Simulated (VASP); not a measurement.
# CSO (R3m) in VASP: a series of runs

The runs below take CSO through relaxation of cell and atoms, single point, with PBEsol+D3(BJ).

All numbers are computed with VASP 6.6.1; they aren't measurements. Logs are shortened: lines on timing, memory, paths and dates and some standing lists are left out, and cuts for length are marked.

### 1 The cell of the first run

It takes space group R3m (No. 160, trigonal). The conventional cell has a = 6.001 Å, b = 6.001 Å, c = 5.777 Å, α = 90.00°, β = 90.00°, γ = 120.00°. Within 1.6 Å of C (site symmetry 3m) lie 1 O at 1.17 Å and 1 S at 1.56 Å. Within 2.1 Å of S (site symmetry 3m) lie 1 C at 1.56 Å. O (site symmetry 3m) has 1 C at 1.17 Å within 1.6 Å.

### 2 Relaxation of cell and atoms, PBEsol+D3(BJ)

INCAR

```
  PREC = Accurate
  ENCUT = 600
  EDIFF = 1E-7
  ISMEAR = 0
  SIGMA = 0.02
  LREAL = F
  LASPH = T
  NELM = 120
  ALGO = Normal
  ISIF = 3
  LWAVE = F
  LCHARG = F
  GGA = PS
  IVDW = 12
  IBRION = 2
  NSW = 100
  EDIFFG = -0.002
  GGA_COMPAT = F
  NELMIN = 4
```

KPOINTS

```
Automatic mesh
0
Gamma
  6 6 6
```

POSCAR

```
CSO
1.0
    3.0007191732      1.7324660224      1.9256624275
   -3.0007191732      1.7324660224      1.9256624275
    0.0000000000     -3.4649320448      1.9256624276
C S O
1 1 1
Direct
    0.7995274094      0.7995274094      0.7995274094
    0.5292350806      0.5292350806      0.5292350806
    1.0014375100      1.0014375100      1.0014375100
```

Potentials or basis: VASP PAW PBE potentials, release 64 (C, S, O).

Launch:

```console
$ cat potpaw_PBE.64/C/POTCAR potpaw_PBE.64/S/POTCAR potpaw_PBE.64/O/POTCAR > POTCAR
$ mpirun -np 1 vasp_std > vasp.out
```

OUTCAR:

```text
PREC = Accurate
   ENCUT = 600
   EDIFF = 1E-7
   ISMEAR = 0
   LREAL = F
   LASPH = T
   NELM = 120
   ISIF = 3
   GGA = PS
   IVDW = 12
   IBRION = 2
   NSW = 100
   EDIFFG = -0.002
   NELMIN = 4
 IVDW          = 12

 ion  position               nearest neighbor table
   1  0.800  0.800  0.800-   3 1.17   2 1.56
   2  0.529  0.529  0.529-   1 1.56
   3  0.001  0.001  0.001-   1 1.17

  LATTYP: Found a trigonal (rhomboedric) cell.
 ALAT       =     3.9640799512
 COS(alpha) =    -0.1460297503

  Lattice vectors:

 A1 = (   3.0007191732,   1.7324660224,   1.9256624275)
 A2 = (  -3.0007191732,   1.7324660224,   1.9256624275)
 A3 = (   0.0000000000,  -3.4649320448,   1.9256624276)

Analysis of symmetry for initial positions (statically):
=====================================================================
 Subroutine PRICEL returns:
 Original cell was already a primitive cell.

 Routine SETGRP: Setting up the symmetry group for a
 trigonal (rhombohedral) supercell.

 Subroutine GETGRP returns: Found  6 space group operations
 (whereof  6 operations were pure point group operations)
 out of a pool of 12 trial point group operations.

The static configuration has the point symmetry C_3v.

Analysis of symmetry for dynamics (positions and initial velocities):
=====================================================================
 Subroutine PRICEL returns:
 Original cell was already a primitive cell.

 Routine SETGRP: Setting up the symmetry group for a
 trigonal (rhombohedral) supercell.

 Subroutine GETGRP returns: Found  6 space group operations
 (whereof  6 operations were pure point group operations)
 out of a pool of 12 trial point group operations.

The dynamic configuration has the point symmetry C_3v.

 Subroutine INISYM returns: Found  6 space group operations
 (whereof  6 operations are pure point group operations),
 and found     1 'primitive' translations

----------------------------------------------------------------------------------------

                                     Primitive cell

  volume of cell :      60.0650

  direct lattice vectors                    reciprocal lattice vectors
     3.000719173  1.732466022  1.925662428     0.166626722  0.096201983  0.173100606
    -3.000719173  1.732466022  1.925662428    -0.166626722  0.096201983  0.173100606
     0.000000000 -3.464932045  1.925662428     0.000000000 -0.192403966  0.173100606

  length of vectors
     3.964079951  3.964079951  3.964079951     0.258810946  0.258810946  0.258810946

  position of ions in fractional coordinates (direct lattice)
     0.799527409  0.799527409  0.799527409
     0.529235081  0.529235081  0.529235081
     0.001437510  0.001437510  0.001437510

  ion indices of the primitive-cell ions
   primitive index   ion index
                 1           1
                 2           2
                 3           3

----------------------------------------------------------------------------------------

 KPOINTS: Automatic mesh

Automatic generation of k-mesh.
 Grid dimensions read from file:
 generate k-points for:    6    6    6

 Generating k-lattice:

  Cartesian coordinates                     Fractional coordinates (reciprocal lattice)
     0.027771120  0.016033664  0.028850101     0.166666667  0.000000000  0.000000000
    -0.027771120  0.016033664  0.028850101     0.000000000  0.166666667  0.000000000
     0.000000000 -0.032067328  0.028850101     0.000000000  0.000000000  0.166666667

  Length of vectors
     0.043135158  0.043135158  0.043135158

  Shift w.r.t. Gamma in fractional coordinates (k-lattice)
     0.000000000  0.000000000  0.000000000

 Subroutine IBZKPT returns following result:
 ===========================================

 Found     32 irreducible k-points:

 Following reciprocal coordinates:
            Coordinates               Weight
  0.000000  0.000000  0.000000      1.000000
  0.166667 -0.000000  0.000000      6.000000
  0.333333 -0.000000 -0.000000      6.000000
  0.500000 -0.000000 -0.000000      3.000000
  0.166667  0.166667  0.000000      6.000000
  0.333333  0.166667 -0.000000     12.000000
[... 16 lines left out ...]
  0.500000  0.500000  0.166667      6.000000
 -0.333333  0.500000  0.166667     12.000000
 [... further k-points ...]
   k-points           NKPTS =     32   k-points in BZ     NKDIM =     32   number of bands    NBANDS=     12
   number of dos      NEDOS =    301   number of ions     NIONS =      3
   total plane-waves  NPLWV =  32768
   dimension x,y,z NGX =    32 NGY =   32 NGZ =   32
   dimension x,y,z NGXF=    64 NGYF=   64 NGZF=   64
   ions per type =               1   1   1
   NGX,Y,Z   is equivalent  to a cutoff of  13.42, 13.42, 13.42 a.u.
   NGXF,Y,Z  is equivalent  to a cutoff of  26.84, 26.84, 26.84 a.u.
 SYSTEM =  unknown system
   PREC   = accura    normal or accurate (medium, high low for compatibility)
   ISTART =      0    job   : 0-new  1-cont  2-samecut
   ICHARG =      2    charge: 1-file 2-atom 10-const
   ISPIN  =      1    spin polarized calculation?
   LNONCOLLINEAR =      F non collinear calculations
   LSORBIT =      F    spin-orbit coupling
   LASPH  =      T    aspherical Exc in radial PAW
   ENCUT  =  600.0 eV  44.10 Ry    6.64 a.u.   7.92  7.92  7.92*2*pi/ulx,y,z
   NELM   =    120;   NELMIN=  4; NELMDL= -5     # of ELM steps
   EDIFF  = 0.1E-06   stopping-criterion for ELM
   LREAL  =      F    real-space projection
   EDIFFG = -.2E-02   stopping-criterion for IOM
   NSW    =    100    number of steps for IOM
   IBRION =      2    ionic relax: 0-MD 1-quasi-New 2-CG
   NFREE  =      1    steps in history (QN), initial steepest desc. (CG)
   ISIF   =      3    stress and relaxation
   ISYM   =      2    0-nonsym 1-usesym 2-fastsym
   POTIM  = 0.5000    time-step for ionic-motion
   TEBEG  =    0.0;   TEEND  =   0.0 temperature during run
   PSTRESS=    0.0 pullay stress
   NELECT =      16.0000    total number of electrons
   NUPDOWN=      -1.0000    fix difference up-down
   EMIN   =  10.00;   EMAX   =-10.00  energy-range for DOS
   EFERMI =   0.00;   METHOD = LEGACY
   ISMEAR =     0;   SIGMA  =   0.02  broadening in eV -4-tet -1-fermi 0-gaus
   EFERMI_NEDOS =   21; number of points for ismear=-14 and -15
   IALGO  =     38    algorithm
   IMIX   =      4    mixing-type and parameters
     AMIX     =   0.40;   BMIX     =  1.00
     AMIX_MAG =   1.60;   BMIX_MAG =  1.00
  volume/ion in A,a.u.               =      20.02       135.11
  Fermi-wavevector in a.u.,A,eV,Ry     =   1.053354  1.990550 15.096406  1.109555
  Thomas-Fermi vector in A             =   2.188472
   LORBIT       =      0    0 simple, 1 ext, 2 COOP (PROOUT), +10 PAW based schemes
   GGA     = PS    functional components
   LHFCALC =     F    Hartree Fock is set to
   AEXX    =    0.0000 exact exchange contribution
   IVDW    =    12    specifies the selected vdW correction
   LEPSILON=     F    determine dielectric tensor
   LRPA    =     F    only Hartree local field effects (RPA)
 conjugate gradient relaxation of ions
 non-spin polarized calculation
 Gauss-broadening in eV      SIGMA  =   0.02
  energy-cutoff  :      600.00
  volume of cell :       60.07
 maximum number of plane-waves:      2026
   NGX = 15   NGY = 15   NGZ = 15

--------------------------------------- Ionic step        1  -------------------------------------------

 number of electron      15.9999999 magnetization

 Free energy of the ion-electron system (eV)
  ---------------------------------------------------
  ext. energy  EPLUGINS =         0.00000000
  ---------------------------------------------------
  free energy    TOTEN  =       -20.57303586 eV

  energy without entropy =      -20.57303586  energy(sigma->0) =      -20.57303586

------------------------ aborting loop because EDIFF is reached ----------------------------------------

 Edisp (eV)   -0.26887

 E8    (eV) :    -0.1415

  FORCE on cell =-STRESS in cart. coord.  units (eV):
  Direction    XX          YY          ZZ          XY          YZ          ZX
  --------------------------------------------------------------------------------------
  -------------------------------------------------------------------------------------
  Total      -0.05672    -0.05672     0.36719     0.00000     0.00000     0.00000
  in kB      -1.51282    -1.51282     9.79454     0.00000     0.00000     0.00000
  external pressure =        2.26 kB  Pullay stress =        0.00 kB
[... 100 lines left out ...]
  FREE ENERGIE OF THE ION-ELECTRON SYSTEM (eV)
  ---------------------------------------------------
  free  energy   TOTEN  =       -20.8455362862 eV

  energy  without entropy=      -20.8455362862  energy(sigma->0) =      -20.84553629

[... ionic steps 4 to 18 ...]

--------------------------------------- Ionic step       19  -------------------------------------------

 number of electron      15.9999999 magnetization

------------------------ aborting loop because EDIFF is reached ----------------------------------------

 Edisp (eV)   -0.27684

 E8    (eV) :    -0.1456
[... 71 lines left out ...]
  energy  without entropy=      -20.8466976852  energy(sigma->0) =      -20.84669769

--------------------------------------- Ionic step       21  -------------------------------------------

 number of electron      15.9999999 magnetization

 Free energy of the ion-electron system (eV)
  ---------------------------------------------------
  ext. energy  EPLUGINS =         0.00000000
  ---------------------------------------------------
  free energy    TOTEN  =       -20.56985289 eV

  energy without entropy =      -20.56985289  energy(sigma->0) =      -20.56985289

 E-fermi :  -0.9334     XC(G=0):  -8.0617

 val. band max:       -1.0784518547   @ k =   0.5000  -0.0000  -0.0000
 cond. band min:       3.4378377001   @ k =   0.0000   0.0000   0.0000
 fundamental gap:      4.5162895548
 Fermi energy:        -0.9334252484

 k-point     1 :       0.0000    0.0000    0.0000
  band No.  band energies     occupation
      1     -22.4560      2.00000
      2     -14.6439      2.00000
      3      -7.8382      2.00000
      4      -5.2679      2.00000
      5      -5.2679      2.00000
      6      -5.0185      2.00000
      7      -1.3571      2.00000
      8      -1.3571      2.00000
      9       3.4378      0.00000
     10       3.4378      0.00000
     11       4.7184      0.00000
     12       7.8608      0.00000
[... 331 lines left out ...]
 k-point    24 :      -0.3333    0.5000    0.1667
  band No.  band energies     occupation
      1     -22.4120      2.00000
      2     -14.5149      2.00000
      3      -7.4257      2.00000
      4      -6.0697      2.00000
      5      -5.7504      2.00000
      6      -5.4713      2.00000
      7      -1.7553      2.00000
      8      -1.4561      2.00000
      9       4.0124      0.00000
     10       4.5413      0.00000
     11       6.5856      0.00000
     12       8.0228      0.00000

 [... further k-points ...]

------------------------ aborting loop because EDIFF is reached ----------------------------------------

 Edisp (eV)   -0.27684

 E8    (eV) :    -0.1456

  FORCE on cell =-STRESS in cart. coord.  units (eV):
  Direction    XX          YY          ZZ          XY          YZ          ZX
  --------------------------------------------------------------------------------------
  -------------------------------------------------------------------------------------
  Total      -0.00192    -0.00192     0.00224     0.00000     0.00000    -0.00000
  in kB      -0.05272    -0.05272     0.06154     0.00000     0.00000    -0.00000
  external pressure =       -0.01 kB  Pullay stress =        0.00 kB
[... 18 lines left out ...]
  FREE ENERGIE OF THE ION-ELECTRON SYSTEM (eV)
  ---------------------------------------------------
  free  energy   TOTEN  =       -20.8466977358 eV

  energy  without entropy=      -20.8466977358  energy(sigma->0) =      -20.84669774

 reached required accuracy - stopping structural energy minimisation
```

It took 4.1 min on 1 thread of Intel Xeon 8481C, shared host; peak memory 0.2 GiB.

What came out:

```
Free energy                           : -20.8467 eV
Relaxed volume                        : 19.44 Å³/atom
Relaxed cell                          : a = 3.924 Å, b = 3.924 Å, c = 3.924 Å, α = 98.28°, β = 98.28°, γ = 98.28°
Space group after relaxing (to 0.1 Å) : R3m (No. 160)
Energy gained by relaxing             : 1.6 meV/atom
Ionic steps                           : 21
Pressure after relaxing               : 0.0 GPa
Band gap on the k mesh                : 4.52 eV (least direct gap 4.68 eV)
Dispersion energy per atom            : -0.092 eV
```

The path:
| step | energy change (eV) | largest force (eV/Å) | pressure (GPa) | volume (Å³) |
| --- | --- | --- | --- | --- |
| 1 | 0.0000 | 0.9872 | 0.23 | 60.07 |
| 2 | 0.2865 | 7.3861 | -4.00 | 60.31 |
| 3 | -0.0036 | 0.0932 | -0.39 | 60.09 |
| 4 | -0.0036 | 0.0895 | -0.36 | 60.09 |
| 5 | -0.0012 | 0.5137 | 0.83 | 59.77 |
| 6 | -0.0038 | 0.0295 | -0.12 | 60.02 |
| 7 | -0.0039 | 0.0443 | -0.11 | 59.91 |
| 8 | -0.0042 | 0.1290 | -0.01 | 59.58 |
| 9 | -0.0042 | 0.3433 | 0.16 | 58.91 |
| 10 | -0.0043 | 0.2358 | 0.07 | 59.24 |
| 11 | -0.0043 | 0.2338 | 0.07 | 59.24 |
| 12 | -0.0043 | 0.2287 | 0.07 | 59.21 |
| 13 | -0.0043 | 0.2184 | 0.06 | 59.16 |
| 14 | -0.0044 | 0.1968 | 0.04 | 59.07 |
| 15 | -0.0046 | 0.1549 | 0.01 | 58.88 |
| 16 | -0.0048 | 0.0727 | -0.05 | 58.49 |
| 17 | -0.0048 | 0.0484 | -0.08 | 58.35 |
| 18 | -0.0048 | 0.0368 | -0.06 | 58.34 |
| 19 | -0.0048 | 0.0029 | -0.01 | 58.33 |
| 20 | -0.0048 | 0.0032 | 0.00 | 58.33 |
| 21 | -0.0048 | 0.0012 | 0.00 | 58.33 |

Final structure:
```cif
data_structure
_symmetry_space_group_name_H-M 'P 1'
_symmetry_Int_Tables_number 1
_cell_length_a 3.9241
_cell_length_b 3.9241
_cell_length_c 3.9241
_cell_angle_alpha 98.281
_cell_angle_beta 98.281
_cell_angle_gamma 98.281
_cell_volume 58.33
loop_
_atom_site_label
_atom_site_type_symbol
_atom_site_fract_x
_atom_site_fract_y
_atom_site_fract_z
_atom_site_occupancy
C1 C 0.79881 0.79881 0.79881 1
S1 S 0.52779 0.52779 0.52779 1
O1 O 0.00361 0.00361 0.00361 1
```

Caveat: the PAW data sets were made with another functional, which shifts forces and pressure a little.

### 3 Single point, PBEsol+D3(BJ)

INCAR

```
ALGO = Normal ; EDIFF = 1E-6
ENCUT = 600 ; GGA = PS
GGA_COMPAT = F ; ISIF = 2
ISMEAR = 0 ; IVDW = 12
LASPH = T ; LCHARG = T
LELF = T ; LREAL = F
LVHAR = T ; LWAVE = F
NBANDS = 15 ; NELM = 120
PREC = Accurate ; SIGMA = 0.02
```

KPOINTS

```
k-points
0
Gamma
  6 6 6
```

POSCAR

```
CSO
1.0
    3.0010590929      1.7326622752      1.9262669387
   -3.0010590929      1.7326622752      1.9262669387
    0.0000000000     -3.4653245503      1.9262669387
C S O
1 1 1
Direct
    0.7994971223      0.7994971223      0.7994971223
    0.5293992072      0.5293992072      0.5293992072
    1.0013036706      1.0013036706      1.0013036706
```

Potentials or basis: VASP PAW PBE potentials, release 64 (C, S, O).

Launch:

```console
$ cat potpaw_PBE.64/C/POTCAR potpaw_PBE.64/S/POTCAR potpaw_PBE.64/O/POTCAR > POTCAR
$ mpirun -np 1 vasp_std > vasp.out
```

It took 35 s on 1 thread of Intel Xeon 8481C, shared host; peak memory 0.2 GiB.

Results (log left out):

```
Free energy                : -20.8419 eV
Pressure                   : 0.3 GPa
Largest force              : 0.984 eV/Å
Band gap on the k mesh     : 4.57 eV (least direct gap 4.72 eV)
Dispersion energy per atom : -0.090 eV
```

Forces on the atoms (eV/Å):
```
C    0.000  0.000 -0.984
S    0.000  0.000  0.228
O    0.000  0.000  0.756
```

Stress tensor (GPa, compression positive):
```
-0.15  0.00  0.00
 0.00 -0.15  0.00
 0.00  0.00  1.18
```

Levels at points of the mesh, in eV from the valence-band top:
| k point | band 4 | band 5 | band 6 | band 7 | band 8 | band 9 | band 10 | band 11 | band 12 | band 13 |
| --- | --- | --- | --- | --- | --- | --- | --- | --- | --- | --- |
| (0.00, 0.00, 0.00) | -4.31 | -4.31 | -4.00 | -0.26 | -0.26 | 4.57 | 4.57 | 5.73 | 8.86 | 12.14 |
| (0.50, 0.00, 0.00) | -5.24 | -4.42 | -4.33 | -0.78 | 0.00 | 4.72 | 5.52 | 8.38 | 8.82 | 10.31 |
| (0.50, 0.50, 0.00) | -5.18 | -4.47 | -4.18 | -0.30 | -0.26 | 4.62 | 5.26 | 6.95 | 8.94 | 11.86 |
| (0.50, 0.50, 0.50) | -4.89 | -4.89 | -4.80 | -0.90 | -0.90 | 5.81 | 5.81 | 7.34 | 9.96 | 9.96 |

Caveat: the PAW data sets were made with another functional, which shifts forces and pressure a little. A k mesh can miss the band edges.

### 4 Single point, PBEsol+D3(BJ)

INCAR

```
SYSTEM = CSO
PREC = Accurate
ENCUT = 600
EDIFF = 1E-6
ISMEAR = 0
SIGMA = 0.1
LREAL = .False.
LASPH = .True.
NELM = 120
ALGO = Normal
ISIF = 2
LWAVE = .False.
LCHARG = .True.
GGA = PS
IVDW = 12
LELF = .True.
LVHAR = .True.
NBANDS = 15
GGA_COMPAT = .False.
```

KPOINTS

```
regular mesh
0
Gamma
  6 6 6
  0 0 0
```

POSCAR

```
CSO
1.0
    3.0007191732      1.7324660224      1.9256624275
   -3.0007191732      1.7324660224      1.9256624275
    0.0000000000     -3.4649320448      1.9256624276
C S O
1 1 1
Direct
    0.7995274094      0.7995274094      0.7995274094
    0.5292350806      0.5292350806      0.5292350806
    1.0014375100      1.0014375100      1.0014375100
```

Launch:

```console
$ cat potpaw_PBE.64/C/POTCAR potpaw_PBE.64/S/POTCAR potpaw_PBE.64/O/POTCAR > POTCAR
$ mpirun -np 1 vasp_std > vasp.out
```

Wall time 21 s (1 thread of Intel Xeon 8481C, shared host); peak memory 0.2 GiB.

The run converged. Its results:

- Free energy: -20.8419 eV
- Pressure: 0.2 GPa
- Largest force: 0.987 eV/Å
- Band gap on the k mesh: 4.57 eV (least direct gap 4.72 eV)
- Dispersion energy per atom: -0.090 eV

Forces on the atoms (eV/Å):
```
C    0.000  0.000 -0.987
S    0.000  0.000  0.259
O    0.000  0.000  0.728
```

Stress tensor (GPa, compression positive):
```
-0.15  0.00  0.00
 0.00 -0.15  0.00
 0.00  0.00  0.98
```

Levels at points of the mesh, in eV from the valence-band top:
```tsv
k point	band 5	band 6	band 7	band 8	band 9	band 10	band 11	band 12
(0.00, 0.00, 0.00)	-4.31	-4.00	-0.26	-0.26	4.57	4.57	5.73	8.85
(0.50, 0.00, 0.00)	-4.43	-4.33	-0.79	0.00	4.72	5.52	8.38	8.82
(0.50, 0.50, 0.00)	-4.47	-4.18	-0.30	-0.26	4.62	5.25	6.94	8.94
(0.50, 0.50, 0.50)	-4.89	-4.81	-0.90	-0.90	5.81	5.81	7.34	9.96
```

Caveat: the PAW data sets were made with another functional, which shifts forces and pressure a little. A k mesh can miss the band edges.

### 5 Overview

| task | cell | smearing | gap on the mesh (eV) | pressure (GPa) | largest force (eV/Å) |
| --- | --- | --- | --- | --- | --- |
| relaxation of cell and atoms | relaxed from a = 3.964 Å, angles 98.4°, 3 atoms, atomic positions A | gaussian 0.02 eV | 4.52 | 0.0 | - |
| single point | a = 3.965 Å, angles 98.4°, 3 atoms, atomic positions B | gaussian 0.02 eV | 4.57 | 0.3 | 0.98 |
| single point | a = 3.964 Å, angles 98.4°, 3 atoms, atomic positions A | gaussian 0.1 eV | 4.57 | 0.2 | 0.99 |

Alike in all rows: level PBEsol+D3(BJ); potentials or basis VASP PAW PBE potentials, release 64 (C, S, O); no spin polarisation; k mesh 6 × 6 × 6; cutoff (eV) 600.

Caveats: the PAW data sets were made with another functional, which shifts forces and pressure a little.

Absolute energies hang on the potentials; compare differences alone.
